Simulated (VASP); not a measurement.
Sr (fcc): computed properties

The numbers are results of PBE GGA, VASP's PBE PAW potentials (set 64) (plane waves; VASP 6.6.1), not measurements.

```yaml
space_group: Fm-3m (225)
cell: a = 6.018 Å, b = 6.018 Å, c = 6.018 Å, α = 90.00°, β = 90.00°, γ = 90.00°
volume_per_atom: 54.50 Å^3/atom
band gap (over mesh and band path): none (metal, semimetal or under 0.01 eV)
hill_bulk_modulus: 10.3 GPa
density: 2.67 g/cm³
```

```xyz
1
Lattice="0.0000 3.0092 3.0092 3.0092 0.0000 3.0092 3.0092 3.0092 0.0000" Properties=species:S:1:pos:R:3 pbc="T T T"
Sr     0.0000     0.0000     0.0000
```

Measured: a 6.045 Å at 0 K (computed value off by -0.4 %), as given by Gábor I. Csonka et al., Physical Review B (2009), arXiv:0903.4037 [low-temperature or extrapolated to 0 K; zero-point anharmonic expansion removed].  The bulk modulus comes from finite-difference elastic constants on a 9×9×9 k-mesh and is approximate, since such constants of metals are sensitive to the mesh.

The compound is Sr in the fcc structure. It was relaxed first. Symmetry was kept, so distortions that lower it aren't found.
